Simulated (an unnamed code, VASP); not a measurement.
# CoAs3: VASP beside the unnamed code, part 2 of 2

One calculation is typed for both programs; each brings its own data sets. How far apart do they land? The cell is taken from a series of runs on this material, whose earlier steps may have relaxed, scaled, displaced or heated it; both programs get it as it stands.

VASP 6.6.1 and the unnamed code.

So far: The starting structure; VASP: relaxation of cell and atoms, PBE with D3(BJ).

## Step 3: unnamed code: relaxation of cell and atoms, PBE with D3(BJ)

Level of this step: the unnamed code beside VASP: Kohn-Sham DFT, plane waves, PBE with D3(BJ) (unnamed code).

The unnamed code runs on its default PAW (the set named soft_2) files.

The same cell, functional, mesh and smearing now go to the unnamed code, which takes its cutoff from its data sets.

Contents of input.yaml:

```yaml
crystal:
  lattice:
    - [-4.0975, 4.0975, 4.0975]
    - [4.0975, -4.0975, 4.0975]
    - [4.0975, 4.0975, -4.0975]
  atoms:
    - { symbol: Co, position: [0.5, 0.5, 0.5] }
    - { symbol: Co, position: [0.0, 0.0, 0.5] }
    - { symbol: Co, position: [0.5, 0.0, 0.0] }
    - { symbol: Co, position: [0.0, 0.5, 0.0] }
    - { symbol: As, position: [0.4934, 0.1503, 0.3431] }
    - { symbol: As, position: [0.8072, 0.1503, 0.6569] }
    - { symbol: As, position: [0.5066, 0.8497, 0.6569] }
    - { symbol: As, position: [0.1928, 0.8497, 0.3431] }
    - { symbol: As, position: [0.3431, 0.4934, 0.1503] }
    - { symbol: As, position: [0.6569, 0.8072, 0.1503] }
    - { symbol: As, position: [0.6569, 0.5066, 0.8497] }
    - { symbol: As, position: [0.3431, 0.1928, 0.8497] }
    - { symbol: As, position: [0.1503, 0.3431, 0.4934] }
    - { symbol: As, position: [0.1503, 0.6569, 0.8072] }
    - { symbol: As, position: [0.8497, 0.6569, 0.5066] }
    - { symbol: As, position: [0.8497, 0.3431, 0.1928] }
kpoints:
  mp_grid: { grid: [6, 6, 6] }
hamiltonian:
  xc: pbe
  dispersion: d3bj
scf:
  occupations: { method: gaussian, width: 0.1 }
output:
  forces: true
  stress: true
  eigenvalues: true
relax:
  adjacent_minimum: "off"
  f_tol: 0.005
  max_steps: 60
  cell: { stress_tol: 0.03 }
```

Command:

```sh
> dft run input.yaml --threads 8 --pin off --max-ram 32768MiB --backend cpu --events-out ev --progress --plain --runs-dir out
```

Numbers of over 12 decimals in the logs are rounded to 6 here.

The program printed:

```text
Engine: dft, aarch64-unknown-linux-gnu
Pseudopotentials: kind: paw
Pseudopotential: Co, paw, valence charge 17, recommended cutoff 420 eV (normal), Co.paw
Pseudopotential: As, paw, valence charge 15, recommended cutoff 420 eV (normal), As.paw
Functional definition: PBE
  parameter kappa = 0.804
  parameter beta = 0.066725
  exchange = pbe_x(kappa = kappa, mu = beta*pi^2/3)
  correlation = pbe_c(beta = beta)
Crystal: 16 atoms, lattice volume = 275.180 Å³
Basis set: ecut = 420 eV, 5425 PW (Γ), exchange–correlation on 96×96×96 points (8 copies of the dense FFT grid, shifted against one another)
Bands: 149, of which v1, the nominal top of the filled ones, is band 124 counted from 1 (123 counted from 0)
Symmetry: 24 space group operations
Space group: Im-3 (ITA 204), of the structure as read, at distance tolerance 6.5e-5 Å
k-points: 18 of 216
Non-local potential: Co, projectors of the file, l = 0: 3, l = 1: 2, l = 2: 3, l = 3: 1
Non-local potential: As, projectors of the file, l = 0: 2, l = 1: 2, l = 2: 3, l = 3: 1
PAW form: soft (Blöchl's): semilocal exchange-correlation on the pseudo side does not see the compensation charge
PAW one-centre angular grid: Co, 590 points (default); XC on 64 Gauss nodes
PAW one-centre angular grid: As, 590 points (default); XC on 64 Gauss nodes
Initial density: superposition of atomic densities (neutral atoms: chi_scale 0, normalization atom), corrected by the library's trained network
Initial wavefunctions: pseudopotential atomic-orbital guess
Functional: x = pbe(κ = 0.804, μ = 0.219515), c = pbe(β = 0.066725)
SCF iter   1: F=—  HF=-78790.182119 eV  |F-HF|=—  |Δ(HF+E_count)|=         —  Δρ=2.63e-3  dr2=1.60e-2  ethr=1.77e-3  ⟨swp⟩=5.7  Hψ=9194  notcnv=0  defer=23
preconditioner: auto → Resta (q_TF=auto, 2.681 Å⁻¹)  ε∞=7.7  [insulator: Δε(μ)=0.551 eV  Ē_g=8.491 eV  σ=0.100 eV  W_gap=0.88  n_scr=86 (ndim 8)  ℏωp=21.9 eV  f_vac=0.049  D(μ)=0.29/eV (n_scr^D=0)  ε∞_Penn≈7.7]
SCF iter   2: F=—  HF=-78790.186939 eV  |F-HF|=—  |Δ(HF+E_count)|=   4.82e-3  Δρ=5.00e-3  dr2=4.86e-2  ethr=6.43e-6  ⟨swp⟩=2.0  Hψ=4705  notcnv=0  defer=42
SCF iter   3: F=—  HF=-78790.183520 eV  |F-HF|=—  |Δ(HF+E_count)|=   3.42e-3  Δρ=1.37e-3  dr2=3.88e-3  ethr=6.43e-6  ⟨swp⟩=2.0  Hψ=2982  notcnv=0  defer=42
SCF iter   4: F=—  HF=-78790.184029 eV  |F-HF|=—  |Δ(HF+E_count)|=   5.10e-4  Δρ=4.07e-4  dr2=3.74e-4  ethr=1.56e-6  ⟨swp⟩=2.0  Hψ=3023  notcnv=0  defer=42
SCF iter   5: F=—  HF=-78790.184066 eV  |F-HF|=—  |Δ(HF+E_count)|=   3.72e-5  Δρ=2.13e-4  dr2=1.19e-4  ethr=1.51e-7  ⟨swp⟩=1.1  Hψ=2534  notcnv=0  defer=42
SCF iter   6: F=—  HF=-78790.184087 eV  |F-HF|=—  |Δ(HF+E_count)|=   2.07e-5  Δρ=6.56e-5  dr2=1.38e-5  ethr=4.78e-8  ⟨swp⟩=2.0  Hψ=2874  notcnv=0  defer=42
SCF iter   7: F=—  HF=-78790.183936 eV  |F-HF|=—  |Δ(HF+E_count)|=   1.51e-4  Δρ=6.59e-5  dr2=1.04e-5  ethr=5.57e-9  ⟨swp⟩=2.0  Hψ=2939  notcnv=0  defer=42
SCF iter   8: F=—  HF=-78790.183939 eV  |F-HF|=—  |Δ(HF+E_count)|=   2.37e-6  Δρ=3.80e-5  dr2=3.07e-6  ethr=4.20e-9  ⟨swp⟩=2.0  Hψ=3062  notcnv=0  defer=42
SCF iter   9: F=-78790.183939 eV  HF=-78790.183939 eV  |F-HF|=4.40e-8  |Δ(HF+E_count)|=   3.03e-7  Δρ=5.60e-6  dr2=7.51e-8  ethr=4.03e-11  ⟨swp⟩=8.4  Hψ=12914  notcnv=0
SCF 1 converged in 9 iterations: F = -78790.183939 eV  dr2 = 7.51e-8
  greatest PAW one-centre occupation: 1.000 electrons in one spin orbital (limit 2), on the Co atom at site 3 (counted from 0), in its partial waves of l = 0
relax step   1: F+E_penalty+E_count = -78790.18393888 eV  Δ(F+E_penalty+E_count) = +0.000e0 eV  max|allowed force component| = 2.267e-1 eV/Å  Δτ_max = 0.0000 Å  P = -1.021 GPa  Ω = 275.180 Å³  (9 SCF iters, dr2 threshold 1.00e-7 eV, accepted)
Crystal: 16 atoms, lattice volume = 273.706 Å³
Initial density: handed on by an earlier stage of this run
Initial wavefunctions: those handed on with the density
iter 1 solved again at ethr=4.99e-6 eV; its pass at ethr=3.10e-3 eV (dr2=1.24e-2 eV) is discarded
SCF iter   1: F=—  HF=-78790.227797 eV  |F-HF|=—  |Δ(HF+E_count)|=         —  Δρ=2.20e-3  dr2=1.13e-2  ethr=4.99e-6  ⟨swp⟩=2.0  Hψ=11040  notcnv=0
preconditioner: auto → Resta (q_TF=auto, 2.684 Å⁻¹)  ε∞=7.7  [insulator: Δε(μ)=0.607 eV  Ē_g=8.520 eV  σ=0.100 eV  W_gap=0.85  n_scr=86 (ndim 8)  ℏωp=22.0 eV  f_vac=0.048  D(μ)=0.28/eV (n_scr^D=0)  ε∞_Penn≈7.7]
SCF iter   2: F=—  HF=-78790.229308 eV  |F-HF|=—  |Δ(HF+E_count)|=   1.51e-3  Δρ=3.99e-3  dr2=2.80e-2  ethr=4.56e-6  ⟨swp⟩=2.0  Hψ=3230  notcnv=0  recentre
SCF iter   3: F=—  HF=-78790.227298 eV  |F-HF|=—  |Δ(HF+E_count)|=   2.01e-3  Δρ=1.46e-3  dr2=5.10e-3  ethr=4.56e-6  ⟨swp⟩=2.0  Hψ=3182  notcnv=0
SCF iter   4: F=—  HF=-78790.226981 eV  |F-HF|=—  |Δ(HF+E_count)|=   3.17e-4  Δρ=7.58e-4  dr2=8.03e-4  ethr=2.06e-6  ⟨swp⟩=1.0  Hψ=2682  notcnv=0
[...]
--- Forces (eV/Å), atoms counted from 1 ---
  atom   1  Co     0.00000000    -0.00000000     0.00000000
  atom   2  Co     0.00000000    -0.00000000    -0.00000000
  atom   3  Co     0.00000000    -0.00000000     0.00000000
  atom   4  Co     0.00000000    -0.00000000     0.00000000
  atom   5  As    -0.00000000     0.00042000     0.00008947
  atom   6  As     0.00000000    -0.00042000     0.00008947
  atom   7  As     0.00000000    -0.00042000    -0.00008947
  atom   8  As    -0.00000000     0.00042000    -0.00008947
  atom   9  As     0.00008947    -0.00000000     0.00042000
  atom  10  As     0.00008947     0.00000000    -0.00042000
  atom  11  As    -0.00008947     0.00000000    -0.00042000
  atom  12  As    -0.00008947     0.00000000     0.00042000
  atom  13  As     0.00042000     0.00008947     0.00000000
  atom  14  As    -0.00042000     0.00008947     0.00000000
  atom  15  As    -0.00042000    -0.00008947     0.00000000
  atom  16  As     0.00042000    -0.00008947    -0.00000000
  max |Σ_I F_I| component: 2.11e-18 eV/Å
--- Stress (GPa, compression-positive) ---
       -0.003693      -0.000000       0.000000
       -0.000000      -0.003693       0.000000
       -0.000000       0.000000      -0.003693
  P = ⅓ Tr σ = -0.0037 GPa (-0.037 kbar)
--- Band table (eV; the first three rows and the last of 18) ---
  k-point 0: bands = [... 120 lower, 12.1432, 12.1432, 12.3768, 13.4918, 13.4918, 13.4918, 13.5082, 13.7849, ... 21 higher]
  k-point 1: bands = [... 120 lower, 12.0586, 12.1564, 12.3380, 12.8583, 13.5865, 13.7346, 13.8780, 14.0437, ... 21 higher]
  k-point 2: bands = [... 120 lower, 12.0523, 12.2079, 12.2625, 12.3944, 13.6006, 13.9459, 14.3242, 14.3426, ... 21 higher]
  k-point 17: bands = [... 120 lower, 11.5792, 11.7452, 11.7452, 11.7452, 13.8003, 13.8003, 13.8003, 13.8732, ... 21 higher]
--- Relaxed structure (4 steps of the walk, 4 accepted, 1 SCFs on fresh bases) ---
  F+E_penalty+E_count = -78790.22863131 eV   max|allowed force component| = 4.200e-4 eV/Å   (the final SCF, on the basis selected at the relaxed cell)
  cell:  # Å, volume = 272.5901 Å³
    - [-4.084605, 4.084605, 4.084605]
    - [4.084605, -4.084605, 4.084605]
    - [4.084605, 4.084605, -4.084605]
  atoms:
    - { symbol: Co, position: [0.5, 0.5, 0.5] }
    - { symbol: Co, position: [0.0, 0.0, 0.5] }
    - { symbol: Co, position: [0.5, 0.0, 0.0] }
    - { symbol: Co, position: [0.0, 0.5, 0.0] }
    - { symbol: As, position: [0.492886, 0.151715, 0.341172] }
    - { symbol: As, position: [0.810543, 0.151715, 0.658828] }
    - { symbol: As, position: [0.507114, 0.848285, 0.658828] }
    - { symbol: As, position: [0.189457, 0.848285, 0.341172] }
    - { symbol: As, position: [0.341172, 0.492886, 0.151715] }
    - { symbol: As, position: [0.658828, 0.810543, 0.151715] }
    - { symbol: As, position: [0.658828, 0.507114, 0.848285] }
    - { symbol: As, position: [0.341172, 0.189457, 0.848285] }
    - { symbol: As, position: [0.151715, 0.341172, 0.492886] }
    - { symbol: As, position: [0.151715, 0.658828, 0.810543] }
    - { symbol: As, position: [0.848285, 0.658828, 0.507114] }
    - { symbol: As, position: [0.848285, 0.341172, 0.189457] }
```

It took 42 s on 8 threads of Arm Neoverse V1, shared host; peak memory 2.1 GiB.

The column dr2 measures how far the density is from self-consistency, as an energy; F and HF (Harris–Foulkes) agree once it is small.

## Step 4: Differences

Known differences besides the potentials themselves: the data sets hold 248 valence electrons in the unnamed code (on its default PAW (the set named soft_2) files) and 96 in VASP; the cutoff is 420 eV in the unnamed code and 600 eV in VASP. Total energies have different zeros and are not compared.

The two programs side by side:

| quantity | unnamed code | VASP | difference |
| --- | --- | --- | --- |
| volume (Å³) | 272.59 | 272.94 | -0.13 % |
| edge a after relaxation, in the typed setting (Å) | 7.075 | 7.078 | -0.04 % |

## Step 5: Outcome

* difference in volume (relaxation of cell and atoms, PBE with D3(BJ)): -0.13 %

In words: The difference in volume is -0.13 % (relaxation of cell and atoms, PBE with D3(BJ)), within the 1.2 % picked in this series as the mark of a large difference, as far as the stopping tolerances let one tell. The data sets hold unlike numbers of valence electrons (248 in the unnamed code and 96 in VASP), so part of the differences may come from the potentials. 2 further pairs of this series are not shown here. Such differences can come from data sets, numerical settings and the points named under the comparisons, not from the functional's error against experiment.

[Lines on the potential files, build, host, timing and source positions are cut from VASP's logs without a mark.]

[Logs are printed without paths, hosts, clocks, repeated set-up lines and the standing remarks that a program may print on its own settings, such as how far it seeks lower states.]

[Hosts, paths, dates, database ids (printed as entryN), source tags and the programs' standing remarks are cut or masked in the printed files.]

[VASP runs that did not converge can be left out without a line of their own.]
